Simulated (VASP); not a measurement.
# ZnFe (P4/mmm) in VASP: a series of runs, part 2 of 2

VASP 6.6.1. Earlier steps stand in the parts before.

### 4 Single point, PBEsol, collinear spin, antiferromagnetic start

INCAR reads:

```
SYSTEM = ZnFe
  PREC = Accurate
  ENCUT = 520
  EDIFF = 1E-6
  ISMEAR = 1
  SIGMA = 0.05
  LREAL = .FALSE.
  LASPH = .TRUE.
  NELM = 150
  ALGO = Normal
  ISIF = 2
  LWAVE = .FALSE.
  LCHARG = .TRUE.
  ISPIN = 2
  MAGMOM = 0 0 4.2 -4.2
  LORBIT = 11
  LMAXMIX = 4
  GGA = PS
  LELF = .TRUE.
  LVHAR = .TRUE.
  NBANDS = 32
```

KPOINTS reads:

```
Automatic mesh
0
G
  9 5 6
  0 0 0
```

POSCAR reads:

```
ZnFe
1.0
    2.5416020000      0.0000000000      0.0000000000
    0.0000000000      5.0832040000      0.0000000000
    0.0000000000      0.0000000000      3.8701510000
Zn Fe
2 2
Direct
    0.5000000000      0.2500000000      0.5000000000
    0.5000000000      0.7500000000      0.5000000000
    0.0000000000      0.0000000000      0.0000000000
    0.0000000000      0.5000000000      0.0000000000
```

Potentials or basis: VASP PAW PBE potentials, release 64 (Zn, Fe).

On the command line:

```console
$ cat potpaw_PBE.64/Zn/POTCAR potpaw_PBE.64/Fe/POTCAR > POTCAR
$ mpirun -np 1 vasp_std > vasp.out
```

OUTCAR:

```text
SYSTEM = ZnFe
   PREC = Accurate
   ENCUT = 520
   EDIFF = 1E-6
   ISMEAR = 1
   LREAL = .FALSE.
   LASPH = .TRUE.
   NELM = 150
   ISIF = 2
   ISPIN = 2
   LORBIT = 11
   GGA = PS

 ion  position               nearest neighbor table
   1  0.500  0.250  0.500-   2 2.54   2 2.54   4 2.64   3 2.64   4 2.64   3 2.64   3 2.64   4 2.64
                             3 2.64   4 2.64
   2  0.500  0.750  0.500-   1 2.54   1 2.54   4 2.64   3 2.64   4 2.64   3 2.64   3 2.64   4 2.64
                             3 2.64   4 2.64
   3  0.000  0.000  0.000-   4 2.54   4 2.54   1 2.64   1 2.64   2 2.64   2 2.64   1 2.64   2 2.64
                             1 2.64   2 2.64
   4  0.000  0.500  0.000-   3 2.54   3 2.54   1 2.64   1 2.64   2 2.64   2 2.64   1 2.64   2 2.64
                             1 2.64   2 2.64

  LATTYP: Found a simple orthorhombic cell.
 ALAT       =     2.5416020000
 B/A-ratio  =     1.5227211027
 C/A-ratio  =     2.0000000000

  Lattice vectors:

 A1 = (  -2.5416020000,   0.0000000000,   0.0000000000)
 A2 = (   0.0000000000,   0.0000000000,   3.8701510000)
 A3 = (   0.0000000000,   5.0832040000,   0.0000000000)

Analysis of symmetry for initial positions (statically):
=====================================================================
 Subroutine PRICEL returns following result:

  LATTYP: Found a simple tetragonal cell.
 ALAT       =     2.5416020000
 C/A-ratio  =     1.5227211027
[... 12 lines left out ...]
 Subroutine GETGRP returns: Found  8 space group operations
 (whereof  8 operations were pure point group operations)
 out of a pool of  8 trial point group operations.

The static configuration has the point symmetry D_2h.

Analysis of symmetry for dynamics (positions and initial velocities):
=====================================================================
 Subroutine PRICEL returns following result:

  LATTYP: Found a simple tetragonal cell.
 ALAT       =     2.5416020000
 C/A-ratio  =     1.5227211027
[... 12 lines left out ...]
 Subroutine GETGRP returns: Found  8 space group operations
 (whereof  8 operations were pure point group operations)
 out of a pool of  8 trial point group operations.

The dynamic configuration has the point symmetry D_2h.

Analysis of structural, dynamic, and magnetic symmetry:
=====================================================================
 Subroutine PRICEL returns following result:

  LATTYP: Found a simple tetragonal cell.
 ALAT       =     2.5416020000
 C/A-ratio  =     1.5227211027
[... 12 lines left out ...]
 Subroutine GETGRP returns: Found  8 space group operations
 (whereof  8 operations were pure point group operations)
 out of a pool of  8 trial point group operations.

The overall configuration has the point symmetry D_2h.

 Subroutine INISYM returns: Found  8 space group operations
 (whereof  8 operations are pure point group operations),
 and found     2 'primitive' translations

----------------------------------------------------------------------------------------

                                     Primitive cell

  volume of cell :      25.0002

  direct lattice vectors                    reciprocal lattice vectors
     2.541602000  0.000000000  0.000000000     0.393452633  0.000000000  0.000000000
     0.000000000  2.541602000  0.000000000     0.000000000  0.393452633  0.000000000
     0.000000000  0.000000000  3.870151000     0.000000000  0.000000000  0.258387851

  length of vectors
     2.541602000  2.541602000  3.870151000     0.393452633  0.393452633  0.258387851

  position of ions in fractional coordinates (direct lattice)
     0.500000000  0.500000000  0.500000000
     0.000000000  0.000000000  0.000000000

[... 82 lines left out ...]
   ISIF   =      2    stress and relaxation
   ISYM   =      2    0-nonsym 1-usesym 2-fastsym
   POTIM  = 0.5000    time-step for ionic-motion
   TEBEG  =    0.0;   TEEND  =   0.0 temperature during run
   PSTRESS=    0.0 pullay stress
   NELECT =      40.0000    total number of electrons
   NUPDOWN=      -1.0000    fix difference up-down
   EMIN   =  10.00;   EMAX   =-10.00  energy-range for DOS
   EFERMI =   0.00;   METHOD = LEGACY
   ISMEAR =     1;   SIGMA  =   0.05  broadening in eV -4-tet -1-fermi 0-gaus
   EFERMI_NEDOS =   21; number of points for ismear=-14 and -15
   IALGO  =     38    algorithm
   IMIX   =      4    mixing-type and parameters
     AMIX     =   0.40;   BMIX     =  1.00
     AMIX_MAG =   1.60;   BMIX_MAG =  1.00
  volume/ion in A,a.u.               =      12.50        84.35
  Fermi-wavevector in a.u.,A,eV,Ry     =   1.519744  2.871900 31.424321  2.309622
  Thomas-Fermi vector in A             =   2.628689
   LORBIT       =     11    0 simple, 1 ext, 2 COOP (PROOUT), +10 PAW based schemes
   GGA     = PS    functional components
   LHFCALC =     F    Hartree Fock is set to
   AEXX    =    0.0000 exact exchange contribution
   IVDW    =     0    specifies the selected vdW correction
   LEPSILON=     F    determine dielectric tensor
   LRPA    =     F    only Hartree local field effects (RPA)
 spin polarized calculation
 Methfessel and Paxton  Order N= 1 SIGMA  =   0.05
  energy-cutoff  :      520.00
  volume of cell :       50.00
 maximum number of plane-waves:      1370
 NGX is ok and might be reduce to    20
   NGX =  9   NGY = 19   NGZ = 15

 number of electron      39.9999973 magnetization       0.0000000

 number of electron      39.9999973 magnetization      -0.0000000

 Free energy of the ion-electron system (eV)
  ---------------------------------------------------
  ext. energy  EPLUGINS =         0.00000000
  ---------------------------------------------------
  free energy    TOTEN  =       -20.42535341 eV

  energy without entropy =      -20.42593968  energy(sigma->0) =      -20.42554883

 E-fermi :   4.4587     XC(G=0): -12.7514

 val. band max:        4.4440510585   @ k =   0.3333   0.4000   0.0000
 cond. band min:       4.4666520322   @ k =   0.1111   0.4000   0.5000
 fundamental gap:      0.0226009737
 Fermi energy:         4.4587072476

 spin component 1

 k-point     1 :       0.0000    0.0000    0.0000
  band No.  band energies     occupation
      1      -5.6096      1.00000
      2      -3.5829      1.00000
      3      -3.3895      1.00000
      4      -3.3515      1.00000
      5      -3.1657      1.00000
      6      -2.7128      1.00000
[... 829 lines left out ...]
     31      15.7822      0.00000
     32      16.4513      0.00000

 [... further k-points ...]

 spin component 2

 k-point     1 :       0.0000    0.0000    0.0000
  band No.  band energies     occupation
      1      -5.6096      1.00000
      2      -3.5829      1.00000
      3      -3.3895      1.00000
      4      -3.3515      1.00000
      5      -3.1657      1.00000
      6      -2.7128      1.00000
[... 829 lines left out ...]
     31      15.7822      0.00000
     32      16.4513      0.00000

 [... further k-points ...]

------------------------ aborting loop because EDIFF is reached ----------------------------------------

  FORCE on cell =-STRESS in cart. coord.  units (eV):
  Direction    XX          YY          ZZ          XY          YZ          ZX
  --------------------------------------------------------------------------------------
  -------------------------------------------------------------------------------------
  Total       -1.5838974     -0.4059974     -2.4153791      0.0000000      0.0000000     -0.0000000
  in kB      -50.7533403    -13.0095075    -77.3967793      0.0000000      0.0000000     -0.0000000
  external PRESSURE =     -47.0532090 kB  Pullay stress =       0.0000000 kB

 VOLUME and BASIS-vectors are now :
 -----------------------------------------------------------------------------
  energy-cutoff  :      520.00
  volume of cell :       50.00
      direct lattice vectors                 reciprocal lattice vectors
     2.541602000  0.000000000  0.000000000     0.393452633  0.000000000  0.000000000
     0.000000000  5.083204000  0.000000000     0.000000000  0.196726317  0.000000000
     0.000000000  0.000000000  3.870151000     0.000000000  0.000000000  0.258387851

 POSITION                                       TOTAL-FORCE (eV/Angst)
 -----------------------------------------------------------------------------------
      1.27080      1.27080      1.93508         0.000000      0.000000      0.000000
      1.27080      3.81240      1.93508         0.000000      0.000000      0.000000
      0.00000      0.00000      0.00000        -0.000000      0.000000     -0.000000
      0.00000      2.54160      0.00000        -0.000000      0.000000     -0.000000
 -----------------------------------------------------------------------------------
    total drift:                               -0.000000      0.000000      0.000000

  FREE ENERGIE OF THE ION-ELECTRON SYSTEM (eV)
  ---------------------------------------------------
  free  energy   TOTEN  =       -20.4253534120 eV

  energy  without entropy=      -20.4259396750  energy(sigma->0) =      -20.42554883

 total charge

# of ion       s       p       d       tot
------------------------------------------
    1        0.628   0.589   9.733  10.950
    2        0.628   0.589   9.733  10.950
    3        0.421   0.448   6.242   7.111
    4        0.421   0.448   6.242   7.111
--------------------------------------------------
tot          2.098   2.074  31.949  36.121

 magnetization (x)

# of ion       s       p       d       tot
------------------------------------------
    1        0.000   0.000   0.000   0.000
    2        0.000   0.000   0.000   0.000
    3        0.010   0.030   2.142   2.182
    4       -0.010  -0.030  -2.142  -2.182
--------------------------------------------------
tot          0.000   0.000  -0.000  -0.000
```

Run time: 97 s. Hardware: 1 thread of Intel Xeon 6975P-C (Granite Rapids), shared host; peak memory 0.27 GiB.

What came out:

* Free energy: -20.4254 eV
* Pressure: -4.7 GPa
* Band gap on the k mesh: zero (filled and empty bands overlap)
* Net moment: 0.00 μB per cell
* Site moments: Zn +0.00; Fe +2.18, -2.18 μB
* Valence electrons inside the program's atomic spheres: Zn 10.95; Fe 7.11

Stress tensor (GPa, compression positive):
```
-5.08  0.00  0.00
 0.00 -1.30  0.00
 0.00  0.00 -7.74
```

Caveat: the stress differs along the axes, from -8 to -1 GPa; the antiferromagnetic order is the one typed at the start, and another may lie lower; the PAW data sets were made with another functional, which shifts forces and pressure a little.

### 5 The runs side by side

```tsv
spin	gap on the mesh (eV)	pressure (GPa)	moment (μB)
off	none	-12.7	-
collinear, ferromagnetic start	none	-4.8	4.72
collinear, antiferromagnetic start	none	-4.7	0.00
```

Alike in all rows: task single point; level PBEsol; potentials or basis VASP PAW PBE potentials, release 64 (Zn, Fe); cell as given; k mesh 9 × 5 × 6; cutoff (eV) 520; smearing methfessel-paxton 0.05 eV.

Caveats: the PAW data sets were made with another functional, which shifts forces and pressure a little; the cell stands under tension (at least some runs); the stress differs along the axes, from -8 to -1 GPa (at least some runs); the antiferromagnetic order is the one typed at the start, and another may lie lower (at least some runs).

Total energies depend on the potentials used, so only differences within one code and one set of settings carry meaning.

The gap in the log of VASP goes by the Fermi energy; the results here count the filled bands.